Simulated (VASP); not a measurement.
# GdCu (Pm-3m) in VASP: single point with LDA+U

Aim: the single point of GdCu with LDA+U.

All numbers are computed with VASP 6.6.1; they aren't measurements. Logs are shortened: lines on timing, memory, paths and dates and some standing lists are left out, and cuts for length are marked.

### 1 The cell of the first run

The structure is cubic, space group Pm-3m (No. 221). Conventional cell: a = 3.502 Å, b = 3.502 Å, c = 3.502 Å, α = 90.00°, β = 90.00°, γ = 90.00°. Gd (site symmetry m-3m) has 8 Cu at 3.03 Å and 6 Gd at 3.50 Å within 4.0 Å. Within 4.0 Å of Cu (site symmetry m-3m) lie 8 Gd at 3.03 Å and 6 Cu at 3.50 Å.

### 2 Single point, LDA+U, collinear spin, ferromagnetic start

POSCAR reads:

```
GdCu
1.0
    3.5020000000      0.0000000000      0.0000000000
    0.0000000000      3.5020000000      0.0000000000
    0.0000000000      0.0000000000      3.5020000000
Gd Cu
1 1
Direct
    0.5000000000      0.5000000000      0.5000000000
    0.0000000000      0.0000000000      0.0000000000
```

INCAR.step1 reads:

```
SYSTEM = GdCu
  PREC = Accurate
  ENCUT = 520
  EDIFF = 1E-6
  ISMEAR = -1
  SIGMA = 0.05
  LREAL = .False.
  LASPH = .True.
  NELM = 150
  ALGO = Normal
  ISIF = 2
  LWAVE = .False.
  LCHARG = .True.
  ISPIN = 2
  MAGMOM = 7 0
  LMAXMIX = 6
  LDAU = .True.
  LDAUTYPE = 2
  LDAUL = 3 -1
  LDAUU = 3 0
  LDAUJ = 0 0
  LDAUPRINT = 1
  GGA = CA
  NBANDS = 26
```

KPOINTS.step1 reads:

```
Automatic mesh
0
Gamma
  11 11 11
  0 0 0
```

INCAR.step2 reads:

```
SYSTEM = GdCu
  PREC = Accurate
  ENCUT = 520
  EDIFF = 1E-6
  ISMEAR = -5
  SIGMA = 0.05
  LREAL = .False.
  LASPH = .True.
  NELM = 150
  ALGO = Normal
  ISIF = 2
  LWAVE = .False.
  LCHARG = .False.
  ISPIN = 2
  MAGMOM = 7 0
  LORBIT = 11
  LMAXMIX = 6
  LDAU = .True.
  LDAUTYPE = 2
  LDAUL = 3 -1
  LDAUU = 3 0
  LDAUJ = 0 0
  LDAUPRINT = 1
  GGA = CA
  NBANDS = 26
  NEDOS = 2001
  ICHARG = 11
```

KPOINTS.step2 reads:

```
Automatic mesh
0
Gamma
  17 17 17
  0 0 0
```

Potentials or basis: VASP PAW PBE potentials, release 64 (Gd, Cu).

Launch:

```sh
cat potpaw_PBE.64/Gd/POTCAR potpaw_PBE.64/Cu/POTCAR > POTCAR
cp INCAR.step1 INCAR
cp KPOINTS.step1 KPOINTS
mpirun -np 1 vasp_std > vasp.out
cp INCAR.step2 INCAR
cp KPOINTS.step2 KPOINTS
mpirun -np 1 vasp_std > vasp.out
```

OUTCAR:

```text
SYSTEM = GdCu
   PREC = Accurate
   ENCUT = 520
   EDIFF = 1E-6
   ISMEAR = -5
   LREAL = .False.
   LASPH = .True.
   NELM = 150
   ISIF = 2
   ISPIN = 2
   LORBIT = 11
   GGA = CA
   ICHARG = 11

 ion  position               nearest neighbor table
   1  0.500  0.500  0.500-   2 3.03   2 3.03   2 3.03   2 3.03   2 3.03   2 3.03   2 3.03   2 3.03

   2  0.000  0.000  0.000-   1 3.03   1 3.03   1 3.03   1 3.03   1 3.03   1 3.03   1 3.03   1 3.03

  LATTYP: Found a simple cubic cell.
 ALAT       =     3.5020000000

  Lattice vectors:

 A1 = (   3.5020000000,   0.0000000000,   0.0000000000)
 A2 = (   0.0000000000,   3.5020000000,   0.0000000000)
 A3 = (   0.0000000000,   0.0000000000,   3.5020000000)

Analysis of symmetry for initial positions (statically):
=====================================================================
 Subroutine PRICEL returns:
 Original cell was already a primitive cell.

 Routine SETGRP: Setting up the symmetry group for a
 simple cubic supercell.

 Subroutine GETGRP returns: Found 48 space group operations
 (whereof 48 operations were pure point group operations)
 out of a pool of 48 trial point group operations.

The static configuration has the point symmetry O_h .

Analysis of symmetry for dynamics (positions and initial velocities):
=====================================================================
 Subroutine PRICEL returns:
 Original cell was already a primitive cell.

 Routine SETGRP: Setting up the symmetry group for a
 simple cubic supercell.

 Subroutine GETGRP returns: Found 48 space group operations
 (whereof 48 operations were pure point group operations)
 out of a pool of 48 trial point group operations.

[... 191 lines left out ...]
  o =  0.9880  v =  0.0000  1.0000  0.0000 -0.0000 -0.0000  0.0000 -0.0000  0.0000  0.0000  0.0000  0.0000  0.0000  0.0000  0.0000      0.0000  0.0000  0.0000  0.0000  0.0000  0.0000  0.0000  0.0000  0.0000  0.0000  0.0000  0.0000  0.0000  0.0000
  o =  0.9881  v = -0.0000  0.0000 -0.0000  1.0000 -0.0000  0.0000  0.0000  0.0000  0.0000  0.0000  0.0000  0.0000  0.0000  0.0000      0.0000  0.0000  0.0000  0.0000  0.0000  0.0000  0.0000  0.0000  0.0000  0.0000  0.0000  0.0000  0.0000  0.0000
  o =  0.9881  v =  0.0004 -0.0000  0.0003  0.0000  0.6124 -0.0000 -0.7906  0.0000  0.0000  0.0000  0.0000  0.0000  0.0000  0.0000      0.0000  0.0000  0.0000  0.0000  0.0000  0.0000  0.0000  0.0000  0.0000  0.0000  0.0000  0.0000  0.0000  0.0000
  o =  0.9881  v = -0.7906  0.0000 -0.6124 -0.0000  0.0003 -0.0000 -0.0004  0.0000  0.0000  0.0000  0.0000  0.0000  0.0000  0.0000      0.0000  0.0000  0.0000  0.0000  0.0000  0.0000  0.0000  0.0000  0.0000  0.0000  0.0000  0.0000  0.0000  0.0000
  o =  0.9894  v =  0.6124  0.0000 -0.7906 -0.0000  0.0000  0.0000  0.0000  0.0000  0.0000  0.0000  0.0000  0.0000  0.0000  0.0000      0.0000  0.0000  0.0000  0.0000  0.0000  0.0000  0.0000  0.0000  0.0000  0.0000  0.0000  0.0000  0.0000  0.0000
  o =  0.9894  v = -0.0000 -0.0000 -0.0000  0.0000 -0.7906 -0.0000 -0.6124  0.0000  0.0000  0.0000  0.0000  0.0000  0.0000  0.0000      0.0000  0.0000  0.0000  0.0000  0.0000  0.0000  0.0000  0.0000  0.0000  0.0000  0.0000  0.0000  0.0000  0.0000
  o =  0.9894  v = -0.0000 -0.0000  0.0000 -0.0000 -0.0000  1.0000 -0.0000  0.0000  0.0000  0.0000  0.0000  0.0000  0.0000  0.0000      0.0000  0.0000  0.0000  0.0000  0.0000  0.0000  0.0000  0.0000  0.0000  0.0000  0.0000  0.0000  0.0000  0.0000

 number of electron      29.0000012 magnetization       7.2526379

 Free energy of the ion-electron system (eV)
  ---------------------------------------------------
  ext. energy  EPLUGINS =         0.00000000
  ---------------------------------------------------
  free energy    TOTEN  =       -16.44494924 eV

  energy without entropy =      -16.44494924  energy(sigma->0) =      -16.44494924

 E-fermi :   4.1726     XC(G=0): -11.3009

 val. band max:        4.2416535616   @ k =   0.2941   0.2353   0.2353
 cond. band min:       4.1726573897   @ k =   0.2353   0.0000   0.0000
 fundamental gap:     -0.0689961719
 Fermi energy:         4.1725507207

 spin component 1

 k-point     1 :       0.0000    0.0000    0.0000
  band No.  band energies     occupation
      1     -40.8947      1.00000
      2     -18.1888      1.00000
      3     -18.1888      1.00000
      4     -18.1888      1.00000
      5      -2.3395      1.00000
      6      -2.2393      1.00000
[... 1385 lines left out ...]
     25      15.1053      0.00000
     26      15.8372      0.00000

 [... further k-points ...]

------------------------ aborting loop because EDIFF is reached ----------------------------------------

  FORCE on cell =-STRESS in cart. coord.  units (eV):
  Direction    XX          YY          ZZ          XY          YZ          ZX
  --------------------------------------------------------------------------------------
  -------------------------------------------------------------------------------------
  Total       -1.3339383     -1.3339383     -1.3339383     -0.0000000     -0.0000000     -0.0000000
  in kB      -49.7620078    -49.7620078    -49.7620078     -0.0000000     -0.0000000     -0.0000000
  external PRESSURE =     -49.7620078 kB  Pullay stress =       0.0000000 kB

 VOLUME and BASIS-vectors are now :
 -----------------------------------------------------------------------------
  energy-cutoff  :      520.00
  volume of cell :       42.95
      direct lattice vectors                 reciprocal lattice vectors
     3.502000000  0.000000000  0.000000000     0.285551114  0.000000000  0.000000000
     0.000000000  3.502000000  0.000000000     0.000000000  0.285551114  0.000000000
     0.000000000  0.000000000  3.502000000     0.000000000  0.000000000  0.285551114

 POSITION                                       TOTAL-FORCE (eV/Angst)
 -----------------------------------------------------------------------------------
      1.75100      1.75100      1.75100         0.000000      0.000000      0.000000
      0.00000      0.00000      0.00000         0.000000      0.000000      0.000000
 -----------------------------------------------------------------------------------
    total drift:                               -0.000000      0.000000      0.000000

  FREE ENERGIE OF THE ION-ELECTRON SYSTEM (eV)
  ---------------------------------------------------
  free  energy   TOTEN  =       -16.4449492361 eV

  energy  without entropy=      -16.4449492361  energy(sigma->0) =      -16.44494924

 total charge

# of ion       s       p       d       f       tot
--------------------------------------------------
    1        2.063   5.560   0.564   6.960  15.147
    2        0.552   0.278   9.133   0.000   9.964
--------------------------------------------------
tot          2.615   5.838   9.697   6.960  25.110

 magnetization (x)

# of ion       s       p       d       f       tot
--------------------------------------------------
    1        0.005  -0.054   0.103   6.871   6.925
    2       -0.012   0.013   0.000   0.000   0.002
--------------------------------------------------
tot         -0.006  -0.041   0.104   6.871   6.927
```

OSZICAR.step1:

```text
N       E                     dE             d eps       ncg     rms          rms(c)
DAV:   1     0.176879104691E+03    0.17688E+03   -0.10551E+04  7828   0.563E+03
DAV:   2     0.187787551100E+02   -0.15810E+03   -0.13628E+03  7152   0.417E+02
DAV:   3    -0.104969593829E+02   -0.29276E+02   -0.27725E+02  8452   0.140E+02
DAV:   4    -0.144669206789E+02   -0.39700E+01   -0.39284E+01 11282   0.437E+01
DAV:   5    -0.147511945023E+02   -0.28427E+00   -0.28358E+00  9800   0.117E+01    0.487E+01
DAV:   6    -0.213951661100E+02   -0.66440E+01   -0.51422E+01  7416   0.187E+02    0.511E+01
DAV:   7    -0.167990310372E+02    0.45961E+01   -0.10012E+01  8044   0.452E+01    0.317E+01
DAV:   8    -0.164620166365E+02    0.33701E+00   -0.18997E+00  9232   0.267E+01    0.144E+01
DAV:   9    -0.164816954288E+02   -0.19679E-01   -0.75617E-01  9080   0.201E+01    0.122E+01
DAV:  10    -0.164536209064E+02    0.28075E-01   -0.31747E-01  8596   0.137E+01    0.578E+00
DAV:  11    -0.164648231453E+02   -0.11202E-01   -0.41004E-02 11502   0.209E+00    0.595E+00
DAV:  12    -0.164531736339E+02    0.11650E-01   -0.30657E-02  9532   0.344E+00    0.592E-01
DAV:  13    -0.164531776688E+02   -0.40348E-05   -0.35058E-03 10510   0.660E-01    0.348E-01
DAV:  14    -0.164530579828E+02    0.11969E-03   -0.34523E-04 10694   0.177E-01    0.147E-01
DAV:  15    -0.164530202971E+02    0.37686E-04   -0.39784E-05 11184   0.832E-02    0.886E-02
DAV:  16    -0.164530159815E+02    0.43157E-05   -0.11538E-05  9880   0.586E-02    0.580E-02
DAV:  17    -0.164530160756E+02   -0.94077E-07   -0.30299E-06  5798   0.258E-02
   1 F= -.16453016E+02 E0= -.16446198E+02  d E =-.136356E-01  mag=     7.2526
```

It took 10 min on 1 thread of Intel Xeon 8259CL, shared host; peak memory 0.41 GiB.

What came out:

```
Net moment                                            : 7.25 μB per cell
Site moments                                          : Gd +6.92; Cu +0.00 μB
Valence electrons inside the program's atomic spheres : Gd 15.15; Cu 9.96
```

Levels at points of the mesh, in eV from the Fermi level:
Spin up:
```tsv
k point	band 14	band 15	band 16	band 17	band 18	band 19	band 20	band 21	band 22	band 23
(0.00, 0.00, 0.00)	-3.67	-2.91	-2.91	-2.91	0.07	0.07	4.64	4.64	4.64	6.13
```
Spin down:
```csv
k point,band 9,band 10,band 11,band 12,band 13,band 14
"(0.00, 0.00, 0.00)",-2.90,-2.90,0.69,0.69,1.37,1.37
```

Eigenvalues of the final occupation matrices:
```
    site  spin  trace                         eigenvalues
site 1 f     1   6.92  0.99 0.99 0.99 0.99 0.99 0.99 0.99
site 1 f     2   0.04  0.00 0.00 0.00 0.01 0.01 0.01 0.01
```

Caveat: the PAW data sets were made with another functional, which shifts forces and pressure a little; spin-orbit coupling is left out, which moves the levels of the heavy elements.
